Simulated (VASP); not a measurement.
# The (0 0 1) face of HfSiSe: relaxation and electronic structure, part 2 of 2

Wanted: how the (0 0 1) face of HfSiSe relaxes, and what it costs to take an electron out. The start is a cell from a database of measured crystal structures.

VASP 6.6.1; PBE; plane waves and PAW (Hf, Se, Si).

So far. Step 3 (Going on with the relaxation): The run ended after 9 ionic steps, 0.005 eV below its first step, once the forces on the free atoms met EDIFFG = -0.03. Step 4 (Vacuum level and density of states): The vacuum level lies 3.77 eV above the Fermi level at the upper face; the two faces differ by 0.46 eV, the step that the slab's dipole of -0.034 e·Å makes.

## 6. The slab in a field, field -0.1

A field across the slab, with the atoms held, gives the electronic response: the dipole changes linearly with the field, and the energy has a linear term from the slab's own dipole and a quadratic one from its polarisability.

INCAR

```
SYSTEM = Hf2SiSe2
PREC = Normal
ENCUT = 300
EDIFF = 1E-06
NELM = 120
ISMEAR = 0
SIGMA = 0.05
LREAL = .FALSE.
ALGO = Fast
GGA = PE
NBANDS = 34
LORBIT = 11
LWAVE = .FALSE.
LCHARG = .FALSE.
KPAR = 2
IDIPOL = 3
LDIPOL = .TRUE.
DIPOL = 0.5 0.5 0.503
EFIELD = -0.1
LVHAR = .TRUE.
```

POSCAR

```
Hf2SiSe2
1.0
    3.6300000000      0.0000000000      0.0000000000
    0.0000000000      3.6300000000      0.0000000000
    0.0000000000      0.0000000000     27.3302400000
Hf Se Si
4 4 2
Direct
    0.0000000000      0.5000000000      0.2744213000
    0.5000000000      0.0000000000      0.4211540000
    0.0000000000      0.5000000000      0.5727044059
    0.5000000000      0.0000000000      0.7104413026
    0.5000000000      0.0000000000      0.3127788100
    0.0000000000      0.5000000000      0.3827964900
    0.5000000000      0.0000000000      0.6150547035
    0.0000000000      0.5000000000      0.7429464183
    0.0000000000      0.0000000000      0.4979090690
    0.5000000000      0.5000000000      0.4979090690
```

KPOINTS

```
Automatic mesh
0
Gamma
4 4 1
0 0 0
```

Potentials, in the order of the species: Hf, Se and Si (PBE family, release 64).

Run with:

```sh
> mpirun -np 2 vasp_std
```

Run time: 24 s. Hardware: 2 MPI ranks of Intel Xeon 6975P-C (Granite Rapids), shared host; peak memory 0.35 GiB; 32 s of CPU time.

This step gave:

```
electronic cycles       : 34
free energy (TOTEN)     : -71.6772 eV
energy at zero smearing : -71.6657 eV
Fermi energy            : 1.944 eV
dipole moment           : 0, 0, -0.1543 e·Å
```

The planar average of the electrostatic potential oscillates, so the rows of the table below give means over windows of 3.07 Å about each position, cut where the curve ends. Its maxima inside the range that stand out by 2 % of the span (Å: eV): 9.5: -0.482, 12.5: -1.50, 14.7: -1.81, 18.0: 1.27. Its minima: 8.2: -11.5, 10.8: -11.4, 13.6: -20.8, 16.4: -10.9, 19.9: -12.9.

Zero at the Fermi level. Table of planar average of the electrostatic potential by height; means over each step:

height (Å), planar average of the electrostatic potential (eV) and a bar from the least value:
```
     1.53        3.9 #############################
     4.60        3.7 #############################
     7.67       -6.2 ####
    10.74       -6.4 ####
    13.81       -8.0 
    16.88       -5.5 ######
    19.95       -6.4 ####
    23.02        3.7 #############################
    26.09        4.2 ##############################
```

Force by atom:

```
atom  x (eV/Å)  y (eV/Å)  z (eV/Å)   size
 Hf1     0.000     0.000     0.603  0.603
 Hf2     0.000     0.000     0.196  0.196
 Hf3     0.000     0.000    -0.001  0.001
 Hf4     0.000     0.000     0.041  0.041
 Se5     0.000     0.000    -0.774  0.774
 Se6     0.000     0.000    -0.091  0.091
 Se7     0.000     0.000     0.030  0.030
 Se8     0.000     0.000    -0.006  0.006
 Si9     0.000     0.000     0.001  0.001
Si10     0.000     0.000     0.001  0.001
```

Energy at zero smearing: -71.66570 eV.

## 7. The slab in a field, field 0.1

Changes to INCAR since step 6:

```diff
@@ -18,3 +18,3 @@
 DIPOL = 0.5 0.5 0.503
-EFIELD = -0.1
+EFIELD = 0.1
 LVHAR = .TRUE.
```

POSCAR is that of step 6.

KPOINTS is that of step 6.

Run with:

```sh
> mpirun -np 2 vasp_std
```

Wall time 20 s (2 MPI ranks); peak memory 0.35 GiB; 27 s of CPU time.

Numbers from this step:

```
electronic cycles       : 28
free energy (TOTEN)     : -71.6704 eV
energy at zero smearing : -71.6582 eV
Fermi energy            : 1.960 eV
dipole moment           : 0, 0, 0.08713 e·Å
```

The planar average of the electrostatic potential oscillates, so the rows of the table below give means over windows of 3.07 Å about each position, cut where the curve ends. Its maxima inside the range that stand out by 2 % of the span (Å: eV): 0.5: 4.71, 9.5: -0.484, 12.5: -1.49, 14.7: -1.81, 18.0: 1.27. Its minima: 8.2: -11.5, 10.8: -11.4, 13.6: -20.8, 16.4: -10.9, 19.9: -12.9.

Zero at the Fermi level. Planar average of the electrostatic potential against height; means over each step:

```
height (Å)  planar average of the electrostatic potential (eV)
      1.53                                                4.56
      4.60                                                3.90
      7.67                                               -6.21
     10.74                                               -6.35
     13.81                                               -7.96
     16.88                                               -5.48
     19.95                                               -6.43
     23.02                                                3.47
     26.09                                                3.38
```

Force by atom:

```
atom  x (eV/Å)  y (eV/Å)  z (eV/Å)   size
 Hf1     0.000     0.000     0.621  0.621
 Hf2     0.000     0.000     0.210  0.210
 Hf3     0.000     0.000     0.004  0.004
 Hf4     0.000     0.000    -0.002  0.002
 Se5     0.000     0.000    -0.803  0.803
 Se6     0.000     0.000    -0.089  0.089
 Se7     0.000     0.000     0.027  0.027
 Se8     0.000     0.000     0.037  0.037
 Si9     0.000     0.000    -0.003  0.003
Si10     0.000     0.000    -0.003  0.003
```

Energy at zero smearing: -71.65820 eV.

## 8. The slab in a field, field 0.2

Changes to INCAR since step 7:

```diff
@@ -18,3 +18,3 @@
 DIPOL = 0.5 0.5 0.503
-EFIELD = 0.1
+EFIELD = 0.2
 LVHAR = .TRUE.
```

POSCAR is that of step 7.

KPOINTS is that of step 7.

Run with:

```sh
> mpirun -np 2 vasp_std
```

The job ended after 24 s (2 MPI ranks; peak memory 0.35 GiB).

Energy at zero smearing: -71.67263 eV.

## 9. Side by side

Times are for 2 MPI ranks of Intel Xeon 6975P-C (Granite Rapids), shared host. Results by setting:

```
no.  field  electronic cycles  time  memory (GiB)
  1   -0.1                 34  24 s          0.35
  2    0.1                 28  20 s          0.35
  3    0.2                 37  24 s          0.35
```

The planar average of the electrostatic potential (-0.1) oscillates, so the rows of the table below give means over windows of 3.07 Å about each position, cut where the curve ends. Its maxima inside the range that stand out by 2 % of the span (Å: eV): 9.5: -0.482, 12.5: -1.50, 14.7: -1.81, 18.0: 1.27. Its minima: 8.2: -11.5, 10.8: -11.4, 13.6: -20.8, 16.4: -10.9, 19.9: -12.9.

The runs together. Table of planar average of the electrostatic potential by height; means over each step:

```
height (Å)  -0.1 (eV)  0.1 (eV)  0.2 (eV)
      1.53       3.89      4.56      4.89
      4.60       3.75      3.90      3.98
      7.67      -6.20     -6.21     -6.21
     10.74      -6.35     -6.35     -6.35
     13.81      -7.97     -7.96     -7.97
     16.88      -5.49     -5.48     -5.49
     19.95      -6.44     -6.43     -6.43
     23.02       3.74      3.47      3.33
     26.09       4.18      3.38      2.97
```

## 10. Derived quantities

This step: slab, PBE; plane waves and PAW (VASP 6.6.1).

Derived from the runs above.

Numbers from this step:

```
polarisability per area of the slab or monolayer : 1.316 Å
```

VASP counts both for electrons: a positive EFIELD is a field along -c, and a positive dipole, in electrons times A, points along -c. Field, by row:

```
EFIELD (eV/Å)  dipole along z (e Å)  energy change (eV)
         -0.1               -0.1543           -0.009749
            0              -0.03372                   0
          0.1               0.08713           -0.002254
          0.2                 0.207            -0.01668
```

The polarisability is the slope of the dipole against the field, as a volume for each unit of area.

## 11. Slab, other settings: LMAXMIX = 4 and ALGO = "VeryFast"

This step: PBE; plane waves and PAW (Hf, Se, Si) (VASP 6.6.1).

The run is repeated with some settings moved, to see what they change.

INCAR

```
SYSTEM = Hf2SiSe2
PREC = Normal
ENCUT = 300
EDIFF = 1E-05
NELM = 120
ISMEAR = 0
SIGMA = 0.05
LREAL = .FALSE.
ALGO = VeryFast
GGA = PE
NBANDS = 34
LORBIT = 11
LWAVE = .FALSE.
LCHARG = .FALSE.
KPAR = 2
IDIPOL = 3
LDIPOL = .TRUE.
DIPOL = 0.5 0.5 0.503
LVHAR = .TRUE.
LVACPOTAV = .TRUE.
LMAXMIX = 4
```

POSCAR

```
Hf2SiSe2
1.0
    3.6300000000      0.0000000000      0.0000000000
    0.0000000000      3.6300000000      0.0000000000
    0.0000000000      0.0000000000     27.3302400000
Hf Se Si
4 4 2
Selective dynamics
Direct
    0.0000000000      0.5000000000      0.2744213000  F F F
    0.5000000000      0.0000000000      0.4211540000  F F F
    0.0000000000      0.5000000000      0.5727044059  T T T
    0.5000000000      0.0000000000      0.7104413026  T T T
    0.5000000000      0.0000000000      0.3127788100  F F F
    0.0000000000      0.5000000000      0.3827964900  F F F
    0.5000000000      0.0000000000      0.6150547035  T T T
    0.0000000000      0.5000000000      0.7429464183  T T T
    0.0000000000      0.0000000000      0.4979090690  T T T
    0.5000000000      0.5000000000      0.4979090690  T T T
```

KPOINTS is that of step 8.

Run with:

```sh
> mpirun -np 2 vasp_std
```

Wall time 17 s (2 MPI ranks); peak memory 0.34 GiB.

LMAXMIX and ALGO act on the way to self-consistency or on speed; a fully converged result doesn't depend on them, though slow mixing can meet EDIFF with the stress still off.

Numbers from this step:

```
electronic cycles       : 31
free energy (TOTEN)     : -71.6675 eV
energy at zero smearing : -71.6558 eV
Fermi energy            : 1.939 eV
dipole moment           : 0, 0, -0.02972 e·Å
```

Force by atom:

```
atom  x (eV/Å)  y (eV/Å)  z (eV/Å)   size
 Hf1     0.000     0.000     0.613  0.613
 Hf2     0.000     0.000     0.200  0.200
 Hf3     0.000     0.000     0.005  0.005
 Hf4     0.000     0.000     0.027  0.027
 Se5     0.000     0.000    -0.793  0.793
 Se6     0.000     0.000    -0.089  0.089
 Se7     0.000     0.000     0.027  0.027
 Se8     0.000     0.000     0.010  0.010
 Si9     0.000     0.000     0.000  0.000
Si10     0.000     0.000     0.000  0.000
```

Settings moved on purpose: LMAXMIX = 4 and ALGO = VeryFast.

Against the run that it repeats, EDIFF and NBANDS also differ.

The two runs compared:

```
                    quantity  this run  the run it repeats  difference
energy at zero smearing (eV)   -71.656             -71.656      1.4e-4
    free energy (TOTEN) (eV)   -71.667             -71.668      3.1e-4
           Fermi energy (eV)    1.9387              1.9537     -0.0150
           electronic cycles        31                  33          -2
```

The energy stays within 0.1 meV an atom.

## 12. What came out

```json
{
 "work function of the clean slab": "3.77 eV",
 "polarisability per area of the slab or monolayer": "1.32 Å"
}
```

The work function is 3.77 eV at the upper face and 4.23 eV at the lower, which was held as cut. The slab's composition differs from the bulk's (HfSiSe). The atom that ends on top (Se) moved outwards by 1.52 Å. Spin-orbit coupling is left out, which matters for the heavy elements here. The cell in the plane was kept as given and was not relaxed here.

[Lines on the potential files, build, host, timing and source positions are cut from VASP's logs without a mark.]

[Logs are printed without paths, hosts, clocks, repeated set-up lines and the standing remarks that a program may print on its own settings, such as how far it seeks lower states.]

[Hosts, paths, dates, database ids (printed as entryN), source tags and the programs' standing remarks are cut or masked in the printed files.]

[Runs that stopped without an error message from VASP are left out.]

[In band tables of VASP the shares of atoms and orbitals are scaled to a sum of 1 inside the atoms' spheres.]
